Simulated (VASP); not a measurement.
# A vacancy on the N site in Ta2N, part 2 of 2

How easily does a vacancy on the N site form in Ta2N? The host is relaxed first, then a supercell is run with and without the defect. The start is a computed cell from the Materials Project.

VASP 6.6.1, plane waves and PAW; the level of theory is named at each step.

So far. Step 5 (Reference Ta): The run ended after 3 ionic steps, 0.017 eV below its first step, once forces and stress met EDIFFG = -0.02. Step 5 (Reference Ta): Energy at zero smearing: -12.61870 eV.

### Step 6. Relaxing the defect (continued)

Relaxation path:

```
step  energy less that of the first step (eV)  largest force (eV/Å)
   1                                   0.0000                0.3386
   2                                  -0.0284                0.1510
   3                                  -0.0330                0.1672
   4                                  -0.0408                0.0587
   5                                  -0.0419                0.0362
   6                                  -0.0419                0.0384
   7                                  -0.0426                0.0219
```

The atoms that moved most (Å):

```
atom      dx      dy      dz  length
Ta12   0.022  -0.012  -0.014   0.028
Ta24  -0.022   0.012   0.014   0.028
Ta20   0.022   0.009   0.002   0.024
 Ta4  -0.022  -0.009  -0.002   0.024
Ta16   0.003  -0.024   0.002   0.024
 Ta8  -0.003   0.024  -0.002   0.024
Ta23   0.000   0.000  -0.017   0.017
Ta11   0.000   0.000   0.017   0.017
```

The relaxed structure:

```xyz
35
Lattice="-4.6307 2.6735 4.7879 4.6307 -2.6735 4.7879 4.6307 8.0206 -14.3638" Properties=species:S:1:pos:R:3 pbc="T T T"
Ta   -0.0020    1.7697    1.2230
Ta    0.0026    1.7833    5.9941
Ta   -1.5491    4.4561    1.2262
Ta    3.0653    1.7730    1.2158
Ta    1.5372    4.4618   -3.5701
Ta    1.5353    4.4585    1.2178
Ta   -0.0030    7.1341   -3.5618
Ta    4.6279    4.4795   -3.5722
Ta    3.0877    7.1267   -8.3697
Ta    3.0971    7.1375   -3.5649
Ta   -3.0872    1.7824    6.0222
Ta    1.5651   -0.9036    5.9917
Ta    1.5430    0.8939    3.5818
Ta    1.5336    0.8831   -1.2230
Ta    4.6337    0.8865   -1.2262
Ta    0.0028    3.5411   -1.2158
Ta    3.0935    3.5588   -1.2178
Ta    3.0954    3.5621   -6.0058
Ta    6.1798    3.5645   -6.0141
Ta    1.5654    6.2476   -6.0037
Ta    4.6327    6.2509   -6.0110
Ta    4.6281    6.2373  -10.7821
Ta    3.0872   -1.7824    3.5537
Ta   -1.5651    0.9036    3.5842
N     0.0000    0.0000    4.7879
N    -1.5315    2.6631    0.0008
N     3.0721    0.0052   -0.0008
N     1.5462    2.6781   -4.7879
N     1.5367    2.6617    0.0000
N     0.0000    5.3471   -4.7879
N     4.6307    2.6735   -4.7879
N     3.0845    5.3425   -9.5759
N     3.0940    5.3589   -4.7879
N     1.5315    8.0311   -9.5767
N     6.1893    5.3419   -9.5751
```

This step gave:

```
electronic cycles       : 50
electrons               : 175
free energy (TOTEN)     : -428.3114 eV
energy at zero smearing : -428.3153 eV
Fermi energy            : 7.519 eV
```

Valence density in the bc plane at fractional x = 0.000, through the centre, with atoms of Ta and N within 0.45 Å of it. It is the smooth field of the valence electrons, not physical close to the nuclei.

Values in e/Å³, 13 rows by 16 columns, each cell a mean:
```
0.2 0.2 0.3 0.3 0.3 0.3 0.3 0.3 0.3 0.4 0.4 0.3 0.3 0.2 0.2 0.2
0.3 0.3 0.3 0.3 0.3 0.3 0.3 0.8 1.6 1.4 0.6 0.4 0.3 0.4 0.4 0.3
0.3 0.4 0.4 0.4 0.4 0.5 1.1 2.1 1.8 0.8 0.4 0.4 0.4 0.3 0.3 0.3
1.1 1.0 0.6 0.3 0.3 0.4 0.4 0.3 0.3 0.2 0.3 0.3 0.3 0.3 0.3 0.5
2.4 1.2 0.4 0.4 0.4 0.3 0.3 0.3 0.3 0.3 0.4 0.4 0.4 0.5 1.1 2.4
0.3 0.2 0.3 0.3 0.3 0.3 0.3 0.3 0.6 0.7 0.5 0.3 0.3 0.4 0.4 0.4
0.3 0.3 0.4 0.4 0.4 0.4 1.0 2.5 2.7 1.5 0.5 0.4 0.4 0.4 0.3 0.3
0.4 0.5 0.4 0.3 0.3 0.4 0.5 0.5 0.3 0.2 0.3 0.3 0.3 0.3 0.2 0.3
2.8 1.7 0.6 0.4 0.4 0.4 0.3 0.3 0.3 0.3 0.3 0.4 0.4 0.4 0.9 2.2
0.5 0.3 0.3 0.3 0.3 0.3 0.2 0.2 0.3 0.4 0.4 0.3 0.3 0.4 0.7 0.8
0.3 0.3 0.3 0.4 0.4 0.4 0.7 1.9 2.6 1.7 0.6 0.4 0.4 0.4 0.4 0.3
0.3 0.3 0.3 0.3 0.3 0.4 0.9 1.2 0.8 0.3 0.3 0.3 0.3 0.3 0.3 0.2
0.2 0.2 0.2 0.3 0.4 0.4 0.4 0.3 0.3 0.3 0.3 0.3 0.3 0.3 0.2 0.2
```
Columns run along b (7.2 Å), rows up along c (17.1 Å). Atoms in or near the plane, at fractional coordinates: Ta at (0.79, 0.17), Ta at (0.29, 0.33), Ta at (0.79, 0.50), Ta at (0.29, 0.67), Ta at (0.80, 0.83), Ta at (0.30, 0.00), Ta at (0.20, 0.17), Ta at (0.71, 0.33), Ta at (0.21, 0.50), Ta at (0.71, 0.67), Ta at (0.21, 0.83), Ta at (0.70, 0.00), N at (0.50, 0.17), N at (0.00, 0.33) and more.

The run ended after 7 ionic steps, 0.043 eV below its first step, once the forces on the free atoms met EDIFFG = -0.03.

The 6 first neighbours (Ta) lie 2.16 Å from the site in the perfect crystal and 2.16 Å on average after the relaxation (-0.1 %).

### Step 7. Putting the energies together

This step: point defect, PBEsol; plane waves and PAW (VASP 6.6.1).

No new run; the numbers come from the runs before.

Numbers from this step:

| Property | Result |
| --- | --- |
| formation energy of the neutral defect | 2.727 eV |
| host formation enthalpy | -0.9587 eV/atom |

Formation energy:

```
formation energy (eV)  largest move (Å)
                2.727           0.02832
```

E_f is E(defect cell) less E(perfect cell), corrected for the atoms exchanged with their references.

References, in eV an atom: N -8.517 (N2 molecule) and Ta -12.619 (crystal Im-3m). They were run at the supercell's cutoff and functional, without U, and count both elements from their own phases.

### Step 8. Defect, other settings: ISMEAR = -5

This step: PBEsol; plane waves and PAW (Ta, N) (VASP 6.6.1).

The run is repeated with some settings moved, to see what they change.

INCAR reads:

```
SYSTEM = Ta24N11
PREC = Normal
ENCUT = 400
EDIFF = 1E-05
NELM = 120
ISMEAR = -5
SIGMA = 0.2
LREAL = Auto
ALGO = Fast
GGA = PS
NBANDS = 112
LASPH = .TRUE.
LORBIT = 11
LWAVE = .FALSE.
LCHARG = .FALSE.
KPAR = 4
ISYM = 0
```

POSCAR reads:

```
Ta24N11
1.0
   -4.6306974711      2.6735344314      4.7879493735
    4.6306974711     -2.6735344314      4.7879493735
    4.6306974711      8.0206032942    -14.3638481205
Ta N
24 11
Direct
    0.4586867602      0.2928714618      0.1653742111
    0.9594631525      0.7931400067      0.1668944212
    0.9614232972      0.2938383798      0.3330560346
    0.4585423479      0.7892204930      0.3312781471
    0.4616104547      0.2933599887      0.5002066995
    0.9609903563      0.7927398903      0.4997933005
    0.9622551834      0.2946702661      0.6669439654
    0.4647078966      0.7953860417      0.6687218529
    0.4587798988      0.2924567530      0.8331055788
    0.9625641368      0.7967488384      0.8346257889
    0.9622256607      0.2955466949      0.0000000000
    0.4567152677      0.7946936480      0.0000000000
    0.5412201012      0.7075432470      0.1668944212
    0.0374358632      0.2032511616      0.1653742111
    0.0377448166      0.7053297339      0.3330560346
    0.5352921034      0.2046139583      0.3312781471
    0.5383895453      0.7066400113      0.4997933005
    0.0390096437      0.2072601097      0.5002066995
    0.0385767028      0.7061616202      0.6669439654
    0.5414576521      0.2107795070      0.6687218529
    0.5413132398      0.7071285382      0.8346257889
    0.0405368475      0.2068599933      0.8331055788
    0.0377743393      0.7044533051      0.0000000000
    0.5432847323      0.2053063520      0.0000000000
    0.5000000000      0.5000000000      0.0000000000
    0.4981303663      0.0010537809      0.1663383798
    0.0008847631      0.4979613484      0.1663383798
    0.0008602494      0.0008602494      0.3339068296
    0.4977889172      0.4977889172      0.3318592748
    0.5000000000      0.0000000000      0.5000000000
    0.0000000000      0.5000000000      0.5000000000
    0.9991397506      0.9991397506      0.6660931704
    0.5022110828      0.5022110828      0.6681407252
    0.5018696337      0.9989462191      0.8336616202
    0.9991152369      0.5020386516      0.8336616202
```

KPOINTS reads:

```
Automatic mesh
0
Monkhorst-Pack
5 5 5
0 0 0
```

The projector-augmented-wave data sets are Ta and N (PBE family, release 64).

Started as:

```sh
$ mpirun -np 4 vasp_std
```

Run time: 8.4 min. Hardware: 4 MPI ranks of Intel Xeon 6975P-C (Granite Rapids), shared host; peak memory 5.2 GiB.

With tetrahedra the forces and stress of a metal are not exact derivatives of the energy.

This step gave:

```yaml
electronic_cycles: 16
free_energy_toten: -428.3151 eV
fermi_energy: 7.521 eV
```

Settings moved on purpose: ISMEAR = -5.

This is a single point on the relaxed geometry, 0.0 meV an atom from the last step of the relaxation.

### Step 9. Outcome

- formation energy at charge 0: 2.727 eV
- host formation enthalpy: -0.959 eV/atom

What this shows: A vacancy on the N site costs 2.73 eV, with every exchanged atom at the energy of its element. The 6 first neighbours (Ta) lie 2.16 Å from the site in the perfect crystal and 2.16 Å on average after the relaxation (-0.1 %). With metallic smearing the value can move by tenths of an eV with the k mesh. The supercell of 36 atoms is small, so interactions between images remain.

[Lines on the potential files, build, host, timing and source positions are cut from VASP's logs without a mark.]

[Logs are printed without paths, hosts, clocks, repeated set-up lines and the standing remarks that a program may print on its own settings, such as how far it seeks lower states.]

[Hosts, paths, dates, database ids (printed as entryN), source tags and the programs' standing remarks are cut or masked in the printed files.]

[In band tables of VASP the shares of atoms and orbitals are scaled to a sum of 1 inside the atoms' spheres.]

[Runs that stopped without an error message from VASP are left out.]
